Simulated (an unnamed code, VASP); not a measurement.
## Cross-check of PW (Pnma) between VASP and the unnamed code

One calculation is typed for both programs; each brings its own data sets. How far apart do they land? The cell is taken from a series of runs on this material, whose earlier steps may have relaxed, scaled, displaced or heated it; both programs get it as it stands.

Method: plane waves, with VASP 6.6.1 beside it; r2SCAN, in the unnamed code.

## Step 1: Starting point

It takes space group Pnma (No. 62, orthorhombic). The conventional cell has a = 5.742 Å, b = 3.271 Å, c = 6.203 Å, α = 90.00°, β = 90.00°, γ = 90.00°. Nearest to P lie 6 W at 2.46 to 2.56 Å. Nearest to W lie 6 P at 2.46 to 2.56 Å. Farther neighbours are not listed.

## Step 2: unnamed code: relaxation of cell and atoms, r2SCAN

The unnamed code runs on its PAW soft_1 files.

The relaxed volume is the usual yardstick between codes: in a stiff, nearly cubic crystal its relative difference is about their pressure difference at one cell divided by the bulk modulus.

input.yaml reads:

```yaml
crystal:
  lattice:
    - [5.7417064, 0.0, 0.0]
    - [0.0, 3.2706219, 0.0]
    - [0.0, 0.0, 6.2033081]
  atoms:
    - { symbol: P, position: [0.31437647, 0.75, 0.56784039] }
    - { symbol: P, position: [0.68562353, 0.25, 0.43215961] }
    - { symbol: P, position: [0.81437647, 0.75, 0.93215961] }
    - { symbol: P, position: [0.18562353, 0.25, 0.06784039] }
    - { symbol: W, position: [0.9862926, 0.75, 0.31277766] }
    - { symbol: W, position: [0.4862926, 0.75, 0.18722234] }
    - { symbol: W, position: [0.5137074, 0.25, 0.81277766] }
    - { symbol: W, position: [0.0137074, 0.25, 0.68722234] }
basis:
  ecutwfc: 500
  xc_grid: 2
hamiltonian:
  xc: r2scan
  pseudopotentials: { kind: paw, paw: { folder: soft_1 } }
kpoints:
  mp_grid: { grid: [7, 12, 6] }
scf:
  occupations: { method: fermi_dirac, width: 0.05 }
  max_iter: 150
output:
  forces: true
  stress: true
relax:
  f_tol: 0.01
  max_steps: 60
  cell: {}
checkpoint:
  write: "../r2scan.run"
  compress: false
  write_wavefunctions: false
  write_every: 100000
```

The run is started by

```sh
> dft run input.yaml --threads 4 --pin off --max-ram 6594MiB --backend cpu --events-out ev --progress --plain --runs-dir out
```

Numbers of over 12 decimals in the logs are rounded to 6 here.

The log of the run:

```text
Engine: dft, aarch64-unknown-linux-gnu
Pseudopotentials: kind: paw
Pseudopotential: P, paw, valence charge 5, recommended cutoff 500 eV (meta_gga), soft_1/P.paw
Pseudopotential: W, paw, valence charge 14, recommended cutoff 500 eV (meta_gga), soft_1/W.paw
Functional definition: r2SCAN
  parameter k0 = 0.174
  parameter k1 = 0.065
  parameter a1 = 4.9479
  exchange = r2scan_x(k0 = k0, k1 = k1, a1 = a1)
  correlation = r2scan_c
Crystal: 8 atoms, lattice volume = 116.492 Å³
Basis set: ecut = 500 eV, 2961 PW (Γ), exchange–correlation on 90×48×96 points (8 copies of the dense FFT grid, shifted against one another)
Bands: 46, of which v1, the nominal top of the filled ones, is band 38 counted from 1 (37 counted from 0)
Symmetry: 8 space group operations
Space group: Pnma (ITA 62), of the structure as read, at distance tolerance 4.9e-5 Å
k-points: 112 of 504
Non-local potential: P, projectors of the file, l = 0: 2, l = 1: 2, l = 2: 1
Non-local potential: W, projectors of the file, l = 0: 3, l = 1: 2, l = 2: 2, l = 3: 1
PAW form: soft (Blöchl's): semilocal exchange-correlation on the pseudo side does not see the compensation charge
PAW frozen core: P, regenerated for the run's functional (the file was generated under x = pbe(κ = 0.804, μ = 0.219515), c = pbe(β = 0.066725))
PAW frozen core: W, regenerated for the run's functional (the file was generated under x = pbe(κ = 0.804, μ = 0.219515), c = pbe(β = 0.066725))
PAW one-centre angular grid: P, 302 points (default); XC on 160 Gauss nodes
PAW one-centre angular grid: W, 590 points (default); XC on 160 Gauss nodes
Initial density: superposition of atomic densities (chi_scale 0.1, normalization cell, long waves kept (reshape's long-wave potential 0.00 eV rms))
Initial wavefunctions: pseudopotential atomic-orbital guess
Functional: x = r2scan, c = r2scan; τ floored in thin density (d = 2e-4 eV/Å³)
SCF iter   1: F=—  HF=-44632.713045 eV  |F-HF|=—  |Δ(HF+E_count)|=         —  Δρ=4.82e-2  dr2=2.39e0  dr2_τ=1.81e-1  ethr=3.10e-3  ⟨swp⟩=6.5  Hψ=22380  notcnv=0  defer=2
preconditioner: auto → Kerker (q_TF=auto, 2.541 Å⁻¹)  [metal: Δε(μ)=0.013 eV  Ē_g=7.733 eV  σ=0.050 eV  W_gap=0.07  n_scr=38 (ndim 8)  ℏωp=22.8 eV  f_vac=0.000  D(μ)=3.03/eV (n_scr^D=12)]
SCF iter   2: F=—  HF=-44632.834320 eV  |F-HF|=—  |Δ(HF+E_count)|=   1.21e-1  Δρ=2.94e-2  dr2=8.09e-1  dr2_τ=3.81e-2  ethr=3.10e-3  ⟨swp⟩=2.4  Hψ=7543  notcnv=0  defer=115
SCF iter   3: F=—  HF=-44632.831385 eV  |F-HF|=—  |Δ(HF+E_count)|=   2.94e-3  Δρ=5.13e-3  dr2=3.50e-2  dr2_τ=2.74e-3  ethr=1.06e-3  ⟨swp⟩=3.0  Hψ=9554  notcnv=0  defer=115
SCF iter   4: F=—  HF=-44632.839210 eV  |F-HF|=—  |Δ(HF+E_count)|=   7.83e-3  Δρ=1.22e-3  dr2=2.13e-3  dr2_τ=6.45e-5  ethr=4.60e-5  ⟨swp⟩=2.0  Hψ=7516  notcnv=0  defer=115
SCF iter   5: F=—  HF=-44632.839408 eV  |F-HF|=—  |Δ(HF+E_count)|=   1.98e-4  Δρ=3.48e-4  dr2=1.41e-4  dr2_τ=2.22e-5  ethr=2.80e-6  ⟨swp⟩=2.0  Hψ=7384  notcnv=0  defer=115
SCF iter   6: F=—  HF=-44632.839423 eV  |F-HF|=—  |Δ(HF+E_count)|=   1.52e-5  Δρ=6.33e-5  dr2=5.45e-6  dr2_τ=5.05e-7  ethr=1.85e-7  ⟨swp⟩=2.1  Hψ=7486  notcnv=0  defer=115
SCF iter   7: F=—  HF=-44632.839427 eV  |F-HF|=—  |Δ(HF+E_count)|=   4.30e-6  Δρ=1.07e-5  dr2=1.02e-7  dr2_τ=5.00e-9  ethr=7.17e-9  ⟨swp⟩=2.0  Hψ=7594  notcnv=0  defer=115
SCF iter   8: F=-44632.839427 eV  HF=-44632.839427 eV  |F-HF|=2.07e-9  |Δ(HF+E_count)|=   6.85e-8  Δρ=1.89e-6  dr2=3.61e-9  dr2_τ=4.23e-10  ethr=1.32e-10  ⟨swp⟩=4.0  Hψ=16662  notcnv=0
SCF 1 converged in 8 iterations: F = -44632.839427 eV  dr2 = 3.61e-9
  greatest PAW one-centre occupation: 1.000 electrons in one spin orbital (limit 2), on the W atom at site 7 (counted from 0), in its partial waves of l = 0
relax step   1: F+E_penalty+E_count = -44632.83942737 eV  Δ(F+E_penalty+E_count) = +0.000e0 eV  max|allowed force component| = 3.503e-2 eV/Å  Δτ_max = 0.0000 Å  P = -0.068 GPa  Ω = 116.492 Å³  (8 SCF iters, dr2 threshold 1.00e-7 eV, accepted)
[...]
relax step   2: F+E_penalty+E_count = -44632.83945829 eV  Δ(F+E_penalty+E_count) = -3.092e-5 eV  max|allowed force component| = 2.562e-2 eV/Å  Δτ_max = 0.0037 Å  P = -0.097 GPa  Ω = 116.412 Å³  energy of the carried Pulay correction = +1.688e-5 eV  (6 SCF iters, dr2 threshold 1.19e-7 eV, accepted)
[...]
relax step   3: F+E_penalty+E_count = -44632.83981571 eV  Δ(F+E_penalty+E_count) = -3.574e-4 eV  max|allowed force component| = 8.097e-3 eV/Å  Δτ_max = 0.0018 Å  P = +0.040 GPa  Ω = 116.383 Å³  energy of the carried Pulay correction = +2.302e-5 eV  (4 SCF iters, dr2 threshold 3.37e-7 eV, accepted)
[...]
relax step   4: F+E_penalty+E_count = -44632.83982318 eV  Δ(F+E_penalty+E_count) = -7.470e-6 eV  max|allowed force component| = 4.363e-3 eV/Å  Δτ_max = 0.0003 Å  P = -0.000 GPa  Ω = 116.397 Å³  energy of the carried Pulay correction = +2.001e-5 eV  (4 SCF iters, dr2 threshold 8.90e-9 eV, accepted)
[...]
relax step   5: F+E_penalty+E_count = -44632.83980234 eV  Δ(F+E_penalty+E_count) = +2.084e-5 eV  max|allowed force component| = 4.384e-3 eV/Å  Δτ_max = 0.0000 Å  P = -0.000 GPa  Ω = 116.397 Å³  stress off target by 1.00e-2 GPa  SCF on the basis re-selected at this cell (its energy is not comparable with the rows above)  (4 SCF iters)
basis re-selected at this cell: Δ(F+E_penalty+E_count) = +2.084e-5 eV, ΔP = -0.000 GPa vs the last step (what re-selecting the basis moved, of the pressure what is left beyond the Pulay correction that the steps carried, after the strain that the cell walked since its last selection, with what the two solves' SCF thresholds leave and, on support functions, any second-order correction that the steps lacked; it is no m [...]
SCF converged after 4 iterations
Free energy (F): -44632.839802 eV
Harris-Foulkes:  -44632.839802 eV  (|F-HF|=5.82e-11)
Internal energy: -44632.815418 eV  (E = F + TS)
E sigma→0 (E₀):  -44632.827610 eV
Entropy (-TS):   -0.024385 eV (-3.048 meV/atom)
Fermi energy:    17.997868 eV
--- Per-component energies (eV) ---
  E_band       = -451.115974
  E_kinetic    = 1988.619195
  E_local      = -3205.513954  (includes V_loc(G=0)·N_el)
  E_nonlocal   = 23.549990
  E_hartree    = 1336.959844
  E_xc         = -1283.807398
  E_vxc        = -1287.782785  (∫ρ·V_xc dr)
  E_paw        = -36695.092853  (= ΣΔE_a)
  E_vpaw       = -709.376467  (= ΣTr[D̂ρ^β])
  E_aug_tail   = 0.000260  (compensation charges beyond the density's cutoff)
  E_vtau       = 65.468064  (kinetic-family band-sum trace: ∫τ·v_τ [+ j·A + Jᵃ·Aᵃ] dr)
  E_ewald      = -6794.814518
  E_core_change = -2.715984  (= ΣΔE_core)
  E_smearing   = -0.024385  (= −TS)
  E_closure    = 0.000000  (closes the sum)
  Σ components = -44632.839802   (vs F -44632.839802, Δ=0.00e0)
--- Forces (eV/Å), atoms counted from 1 ---
  atom   1  P      0.00438394     0.00000000    -0.00120058
  atom   2  P     -0.00438394    -0.00000000     0.00120058
  atom   3  P      0.00438394     0.00000000     0.00120058
  atom   4  P     -0.00438394    -0.00000000    -0.00120058
  atom   5  W      0.00191643    -0.00000000    -0.00151306
  atom   6  W      0.00191643     0.00000000     0.00151306
  atom   7  W     -0.00191643    -0.00000000    -0.00151306
  atom   8  W     -0.00191643     0.00000000     0.00151306
  max |Σ_I F_I| component: 3.47e-18 eV/Å
--- Stress (GPa, compression-positive) ---
        0.010041      -0.000000       0.000000
       -0.000000      -0.003398      -0.000000
        0.000000      -0.000000      -0.007548
  P = ⅓ Tr σ = -0.0003 GPa (-0.003 kbar)
--- Relaxed structure (4 steps of the walk, 4 accepted, 1 SCFs on fresh bases) ---
  F+E_penalty+E_count = -44632.83980234 eV   max|allowed force component| = 4.384e-3 eV/Å   (the final SCF, on the basis selected at the relaxed cell)
  cell:  # Å, volume = 116.3968 Å³
    - [5.739279, 0.0, 0.0]
    - [0.0, 3.267145, 0.0]
    - [0.0, 0.0, 6.207479]
  atoms:
    - { symbol: P, position: [0.314584, 0.750000, 0.567450] }
    - { symbol: P, position: [0.685416, 0.250000, 0.432550] }
    - { symbol: P, position: [0.814584, 0.750000, 0.932550] }
    - { symbol: P, position: [0.185416, 0.250000, 0.067450] }
    - { symbol: W, position: [0.986163, 0.750000, 0.312542] }
    - { symbol: W, position: [0.486163, 0.750000, 0.187458] }
    - { symbol: W, position: [0.513837, 0.250000, 0.812542] }
    - { symbol: W, position: [0.013837, 0.250000, 0.687458] }
```

The job ended after 78 s (4 threads of Arm Neoverse V1, shared host; peak memory 0.88 GiB).

(Part 1 of 2 ends here.)

[Lines on the potential files, build, host, timing and source positions are cut from VASP's logs without a mark.]

[Logs are printed without paths, hosts, clocks, repeated set-up lines and the standing remarks that a program may print on its own settings, such as how far it seeks lower states.]

[Hosts, paths, dates, database ids (printed as entryN), source tags and the programs' standing remarks are cut or masked in the printed files.]

[VASP runs that did not converge can be left out without a line of their own.]
